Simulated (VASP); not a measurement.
# Settings for NaH: RPA pressure from two volumes

NaH, Pm-3m (no. 221), 2 atoms in the cell. PBE, RPA total energies; PAW potentials Na_sv_GW, H_GW (PBE set). VASP 6.6.1.

Wanted: pressure from correlation alone within 0.3 GPa.

Long-wave limit: k.p perturbation theory (LOPTICS); k mesh of the exchange step: 6 × 6 × 6; Volumes (share of the given one): 0.97, 1.03.

## k mesh of the correlation step

| k mesh of the correlation step | Pressure from correlation alone (GPa) | Time (s) |
|---|---|---|
| 2x2x2 | -5.86 | 55 |
| 3x3x3 | -0.74 | 73 |
| 4x4x4 | -1.68 | 232 |
| 5x5x5 (reference) | -2.13 | 425 |

## Question

The rows run from the loosest to the tightest. For each series: choose the loosest value from which every tighter one stays within the tolerance.

## Answer

- k mesh of the correlation step: 5x5x5, the tightest run, since the next looser one is off by more than the tolerance (convergence isn't shown beyond it)

## The input

INCAR.step1:
```
SYSTEM = NaH
ISMEAR   = 0              ! smearing method
SIGMA    = 0.05           ! smearing width, eV
EDIFF    = 1E-8           ! SCF threshold, eV
PREC     = Accurate       ! precision mode
LASPH    = .TRUE.         ! aspherical terms in the spheres
LREAL    = .FALSE.        ! projectors in reciprocal space
LCHARG   = .FALSE.        ! write CHGCAR
ENCUT    = 400            ! plane-wave cutoff, eV
GGA      = PE             ! functional
LWAVE    = .TRUE.         ! write WAVECAR
ALGO     = Normal         ! electronic algorithm
KPAR     = 4             
```

INCAR.step2, as INCAR.step1 but for:
```
- LWAVE = .TRUE.
- ALGO = Normal
+ ALGO = Eigenval
+ NELM = 1
+ LWAVE = .FALSE.
+ PRECFOCK = Fast
+ LHFCALC = .TRUE.
+ AEXX = 1.0
+ ALDAC = 0.0
+ AGGAC = 0.0
+ HFRCUT = -1
```

INCAR.step3:
```
SYSTEM = NaH
ISMEAR   = 0              ! smearing method
SIGMA    = 0.05           ! smearing width, eV
EDIFF    = 1E-8           ! SCF threshold, eV
PREC     = Accurate       ! precision mode
LASPH    = .TRUE.         ! aspherical terms in the spheres
LREAL    = .FALSE.        ! projectors in reciprocal space
LCHARG   = .FALSE.        ! write CHGCAR
ENCUT    = 400            ! plane-wave cutoff, eV
GGA      = PE             ! functional
ALGO     = ACFDT          ! electronic algorithm
NOMEGA   = 12             ! frequency points
LWAVE    = .FALSE.        ! write WAVECAR
PRECFOCK = Fast         
LOPTICS  = .TRUE.         ! frequency-dependent dielectric function
```

KPOINTS.step1:
```
k-points
0
Gamma
  6 6 6
```

KPOINTS.step3:
```
Automatic mesh
0
Gamma
  5 5 5
  0 0 0
```

POSCAR.step1:
```
NaH
1.0
    2.9252722217      0.0000000000      0.0000000000
    0.0000000000      2.9252722217      0.0000000000
    0.0000000000      0.0000000000      2.9252722217
Na H
1 1
Direct
    0.0000000000      0.0000000000      0.0000000000
    0.5000000000      0.5000000000      0.5000000000
```

POSCAR.step4:
```
NaH
1.0
    2.9843845564      0.0000000000      0.0000000000
    0.0000000000      2.9843845564      0.0000000000
    0.0000000000      0.0000000000      2.9843845564
Na H
1 1
Direct
    0.0000000000      0.0000000000      0.0000000000
    0.5000000000      0.5000000000      0.5000000000
```

Commands (each step's output is kept before the next begins):
```
cat potpaw_PBE.64/Na_sv_GW/POTCAR potpaw_PBE.64/H_GW/POTCAR > POTCAR
cp INCAR.step1 INCAR
cp KPOINTS.step1 KPOINTS
cp POSCAR.step1 POSCAR
mpirun -np 4 vasp_std > vasp.out
cp INCAR.step2 INCAR
mpirun -np 4 vasp_std > vasp.out
rm WAVECAR CHG
cp INCAR.step3 INCAR
cp KPOINTS.step3 KPOINTS
mpirun -np 4 vasp_std > vasp.out
rm WAVECAR CHG WAVEDER
cp INCAR.step1 INCAR
cp KPOINTS.step1 KPOINTS
cp POSCAR.step4 POSCAR
mpirun -np 4 vasp_std > vasp.out
cp INCAR.step2 INCAR
mpirun -np 4 vasp_std > vasp.out
rm WAVECAR CHG
cp INCAR.step3 INCAR
cp KPOINTS.step3 KPOINTS
mpirun -np 4 vasp_std > vasp.out
```

The chosen input took VASP 6.6.1 425 s on 4 cores (Intel Xeon Platinum 8259CL @ 2.50GHz (Skylake/Cascade Lake)), a shared host.
